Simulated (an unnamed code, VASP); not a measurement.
# NaH in two plane-wave programs, part 2 of 2

Wanted: the spread between two codes on one cell, functional and k mesh.

VASP 6.6.1 and the unnamed code.

So far: Starting point; the unnamed code: band structure, r2SCAN-EpsX.

### Step 3. VASP: band structure, r2SCAN-EpsX

Level of this step: r2SCAN-EpsX, exact-exchange share 1/3.333; plane waves and PAW (Na_pv, H) (VASP).

The same cell, functional, mesh and smearing now go to VASP, with its own data sets and cutoff.

Lines of VASP's logs that name or quote its potential files are left out.

File INCAR:

```
SYSTEM = NaH
PREC = Accurate
ENCUT = 350
EDIFF = 1E-06
NELM = 100
ISMEAR = 0
SIGMA = 0.03
LREAL = .FALSE.
ALGO = Normal
LHFCALC = .TRUE.
AEXX = 0.3
METAGGA = R2SCAN
LASPH = .TRUE.
NBANDS = 10
PRECFOCK = Fast
HFRCUT = -1
LORBIT = 11
LWAVE = .FALSE.
LCHARG = .FALSE.
KPAR = 4
```

File POSCAR:

```
NaH
1.0
    0.0000000000      2.4400000000      2.4400000000
    2.4400000000      0.0000000000      2.4400000000
    2.4400000000      2.4400000000      0.0000000000
Na H
1 1
Direct
    0.0000000000      0.0000000000      0.0000000000
    0.5000000000      0.5000000000      0.5000000000
```

File KPOINTS:

```
Automatic mesh
0
Gamma
5 5 5
0 0 0
```

File KPOINTS_OPT:

```
Line mode
10
Line-mode
Reciprocal
  0.00000000   0.00000000   0.00000000 GAMMA
  0.50000000   0.00000000   0.50000000 X

  0.50000000   0.00000000   0.50000000 X
  0.50000000   0.25000000   0.75000000 W

  0.50000000   0.25000000   0.75000000 W
  0.37500000   0.37500000   0.75000000 K

  0.37500000   0.37500000   0.75000000 K
  0.00000000   0.00000000   0.00000000 GAMMA

  0.00000000   0.00000000   0.00000000 GAMMA
  0.50000000   0.50000000   0.50000000 L

  0.50000000   0.50000000   0.50000000 L
  0.62500000   0.25000000   0.62500000 U

  0.62500000   0.25000000   0.62500000 U
  0.50000000   0.25000000   0.75000000 W

  0.50000000   0.25000000   0.75000000 W
  0.50000000   0.50000000   0.50000000 L

  0.50000000   0.50000000   0.50000000 L
  0.37500000   0.37500000   0.75000000 K

  0.62500000   0.25000000   0.62500000 U
  0.50000000   0.00000000   0.50000000 X
```

PAW data sets: Na_pv and H (PBE family, release 64).

On the command line:

```sh
mpirun -np 4 vasp_std
```

Numbers of over 12 decimals in the logs are rounded to 6 here.

Log:

```text
[banner, memory and clock lines left out]
running    4 mpi-ranks, on    1 nodes
 distrk:  each k-point on    1 cores,    4 groups
 distr:  one band on    1 cores,    1 groups

 POSCAR found type information on POSCAR NaH
 POSCAR found :  2 types and       2 ions
|                                                                             |
|               ----> ADVICE to this user running VASP <----                  |
|                                                                             |
|     You enforced a specific xc type in the INCAR file but a different       |
|     [... a line on the potential file left out ...]
|     I HOPE YOU KNOW WHAT YOU ARE DOING!                                     |
|                                                                             |

 LDA part: xc-table for (None), standard interpolation
 found WAVECAR, reading the header
 POSCAR, INCAR and KPOINTS ok, starting setup
 FFT: planning ... GRIDC
 FFT: planning ... GRID_SOFT
 FFT: planning ... GRID
 HFRCUT set to (new)   9.535430
 reading WAVECAR
 the WAVECAR file was read successfully
 initial charge from wavefunction
 entering main loop
       N       E                     dE             d eps       ncg     rms          rms(c)
DAV:   1    -0.804773329741E+01   -0.80477E+01   -0.10757E+00   200   0.103E+01    0.697E-01
DAV:   2    -0.805155514787E+01   -0.38219E-02   -0.34130E-02   238   0.204E+00    0.474E-01
DAV:   3    -0.804382486321E+01    0.77303E-02   -0.56574E-03   230   0.129E+00    0.254E-01
DAV:   4    -0.804149901750E+01    0.23258E-02   -0.29211E-03   216   0.628E-01    0.117E-01
DAV:   5    -0.804103240838E+01    0.46661E-03   -0.11129E-03   236   0.285E-01    0.515E-02
DAV:   6    -0.804095144348E+01    0.80965E-04   -0.28431E-04   232   0.121E-01    0.256E-02
DAV:   7    -0.804092691162E+01    0.24532E-04   -0.60478E-05   222   0.536E-02    0.162E-02
DAV:   8    -0.804091260293E+01    0.14309E-04   -0.78125E-06   220   0.213E-02    0.106E-02
DAV:   9    -0.804090305201E+01    0.95509E-05   -0.95627E-07   198   0.933E-03    0.697E-03
DAV:  10    -0.804089694338E+01    0.61086E-05   -0.10357E-07   102   0.416E-03    0.439E-03
DAV:  11    -0.804089304782E+01    0.38956E-05   -0.48644E-08   100   0.263E-03    0.273E-03
DAV:  12    -0.804089051075E+01    0.25371E-05   -0.22768E-08   100   0.147E-03    0.170E-03
DAV:  13    -0.804088885462E+01    0.16561E-05   -0.86339E-09   100   0.995E-04    0.106E-03
DAV:  14    -0.804088778825E+01    0.10664E-05   -0.39674E-09   100   0.633E-04    0.665E-04
DAV:  15    -0.804088710173E+01    0.68651E-06   -0.18180E-09   100   0.437E-04
   1 F= -.80408871E+01 E0= -.80408871E+01  d E =-.264109E-33
 Start KPOINTS_OPT (optional k-point list driver)
k-point batch [1-10\100]
       N       E                     dE             ncg
DAV:   1    -0.136030828197E+04   -0.26909E+04      204
DAV:   2    -0.178356908993E+04   -0.42326E+03      204
DAV:   3    -0.179492117227E+04   -0.11352E+02      264
DAV:   4    -0.179504241643E+04   -0.12124E+00      250
DAV:   5    -0.179504376289E+04   -0.13465E-02      260
DAV:   6    -0.179504378320E+04   -0.20309E-04      248
DAV:   7    -0.179504378358E+04   -0.38176E-06      222
[...]
k-point batch [91-100\100]
       N       E                     dE             ncg
DAV:   1    -0.134489189567E+04   -0.40743E+04      218
DAV:   2    -0.174494896581E+04   -0.40006E+03      202
DAV:   3    -0.175388642672E+04   -0.89375E+01      230
DAV:   4    -0.175398466064E+04   -0.98234E-01      240
DAV:   5    -0.175398582832E+04   -0.11677E-02      238
DAV:   6    -0.175398584994E+04   -0.21622E-04      240
DAV:   7    -0.175398585034E+04   -0.39645E-06      176
```

From OUTCAR (step 3):

```text
ion  position               nearest neighbor table
   1  0.000  0.000  0.000-
   2  0.500  0.500  0.500-

  LATTYP: Found a face centered cubic cell.
 ALAT       =     4.8800000000

 Subroutine GETGRP returns: Found 48 space group operations
 (whereof 48 operations were pure point group operations)

The static configuration has the point symmetry O_h .

 Found     10 irreducible k-points:

   k-points           NKPTS =     10   k-points in BZ     NKDIM =    125   number of bands    NBANDS=     10

   dimension x,y,z NGX =    24 NGY =   24 NGZ =   24
   dimension x,y,z NGXF=    48 NGYF=   48 NGZF=   48

   ENCUT  =  350.0 eV  25.72 Ry    5.07 a.u.   5.26  5.26  5.26*2*pi/ulx,y,z

   NELECT =       8.0000    total number of electrons

 k-points in reciprocal lattice and weights: Automatic mesh
   0.00000000  0.00000000  0.00000000       0.008
   0.20000000  0.00000000  0.00000000       0.064
   0.40000000  0.00000000  0.00000000       0.064
   0.20000000  0.20000000  0.00000000       0.048
   0.40000000  0.20000000  0.00000000       0.192
  -0.40000000  0.20000000  0.00000000       0.192
  -0.20000000  0.20000000  0.00000000       0.096
   0.40000000  0.40000000  0.00000000       0.048
  -0.40000000  0.40000000  0.00000000       0.096
  -0.40000000  0.40000000  0.20000000       0.192

  exchange ACFDT corr.  =         0.00000000  see jH, gK, PRB 81, 115126

 average (electrostatic) potential at core
       1 -44.2389       2 -30.1367

 E-fermi :  -2.5797

 k-point     1 :       0.0000    0.0000    0.0000
  band No.  band energies     occupation
      1     -28.2398      2.00000
      2     -28.2395      2.00000
      3     -28.2395      2.00000
      4      -6.6819      2.00000
      5      10.7182      0.00000
      6      15.5859      0.00000
      7      15.5859      0.00000
      8      15.5859      0.00000
      9      16.6755      0.00000
    ...

 k-point     2 :       0.2000    0.0000    0.0000
  band No.  band energies     occupation
      1     -28.2667      2.00000
      2     -28.2429      2.00000
      3     -28.2426      2.00000
      4      -5.9243      2.00000
      5       8.2077      0.00000
      6      11.9858      0.00000
      7      14.3072      0.00000
      8      14.3074      0.00000
      9      17.7839      0.00000
    ...

 k-point     3 :       0.4000    0.0000    0.0000
  band No.  band energies     occupation
      1     -28.3089      2.00000
      2     -28.2476      2.00000
      3     -28.2474      2.00000
      4      -4.1475      2.00000
      5       4.1911      0.00000
      6      10.9392      0.00000
      7      13.4560      0.00000
      8      13.4563      0.00000
      9      16.7867      0.00000
    ...

  energy-cutoff  :      350.00
  volume of cell :       29.05
      direct lattice vectors                 reciprocal lattice vectors
     0.000000000  2.440000000  2.440000000    -0.204918033  0.204918033  0.204918033
     2.440000000  0.000000000  2.440000000     0.204918033 -0.204918033  0.204918033
     2.440000000  2.440000000  0.000000000     0.204918033  0.204918033 -0.204918033

 POSITION                                       TOTAL-FORCE (eV/Angst)
 -----------------------------------------------------------------------------------
      0.00000      0.00000      0.00000         0.000000     -0.000000     -0.000000
      2.44000      2.44000      2.44000        -0.000000      0.000000      0.000000
 -----------------------------------------------------------------------------------
    total drift:                               -0.000000     -0.000000     -0.000000

  FREE ENERGIE OF THE ION-ELECTRON SYSTEM (eV)
  ---------------------------------------------------
  free  energy   TOTEN  =        -8.0408871017 eV

  energy  without entropy=       -8.0408871017  energy(sigma->0) =       -8.04088710

 total charge
# of ion       s       p       d       tot
------------------------------------------
    1        0.050   5.990   0.000   6.040
    2        0.519   0.000   0.000   0.520
--------------------------------------------------
tot          0.569   5.990   0.000   6.559

[... 3 further parts left out ...]
```

The k-mesh is coarse for unscreened exact exchange, which converges slowly with it.

### Step 4. Comparison

Known differences besides the PAW data sets themselves: exact exchange at q = 0 is treated differently, which shows on coarse meshes; VASP keeps PBE cores, the unnamed code makes them for the functional; the data sets hold 10 valence electrons in the unnamed code (default PAW (the set named soft_2) files) and 8 in VASP; the cutoff is 500 eV in the unnamed code and 350 eV in VASP; VASP takes a coarser grid for exact exchange (PRECFOCK = Fast). Total energies have different zeros and are not compared.

Compared:

| quantity | unnamed code | VASP | difference |
| --- | --- | --- | --- |
| gap over the path points (eV) | 6.135 | 6.133 | +0.002 |

Levels at points of the path, from each program's valence-band top (eV; 1 filled, then empty):

```csv
k (reciprocal lattice),unnamed code,VASP
0.000 0.000 0.000,-3.96 13.41 18.38 18.38,-3.96 13.44 18.30 18.30
0.500 0.000 0.500,-0.18 6.94 12.62 13.34,-0.18 6.94 12.57 13.34
0.500 0.222 0.722,-0.01 8.13 8.79 11.13,0.00 8.13 8.79 11.12
0.500 0.250 0.750,0.00 8.44 8.44 11.09,0.00 8.44 8.44 11.08
0.403 0.347 0.750,-0.12 7.74 8.87 13.13,-0.12 7.74 8.87 13.12
0.125 0.125 0.250,-3.18 11.20 13.69 17.00,-3.17 11.20 13.66 16.99
0.278 0.278 0.278,-2.57 9.21 14.12 16.64,-2.57 9.20 14.12 16.60
0.500 0.500 0.500,-0.96 6.13 13.54 16.12,-0.96 6.13 13.55 16.07
0.556 0.389 0.556,-0.70 6.63 11.13 15.16,-0.70 6.63 11.12 15.13
0.583 0.250 0.667,-0.10 7.78 8.88 12.64,-0.11 7.78 8.87 12.63
```

Among the levels compared (up to four filled and three empty ones at each point), filled levels agree within 6 meV and empty ones within 71 meV.

### Step 5. Outcome

```yaml
difference_in_gap_over_the_path_points_band_structure_r2scan_epsx: 0.0015 eV
```

**Reading.** The difference in gap over the path points is 0.0015 eV (band structure, r2SCAN-EpsX), within the 0.08 eV picked in this series as the mark of a large difference. How closely two codes agree says nothing of how well the functional describes the real material.

[Lines on the potential files, build, host, timing and source positions are cut from VASP's logs without a mark.]

[Logs are printed without paths, hosts, clocks, repeated set-up lines and the standing remarks that a program may print on its own settings, such as how far it seeks lower states.]

[Hosts, paths, dates, database ids (printed as entryN), source tags and the programs' standing remarks are cut or masked in the printed files.]
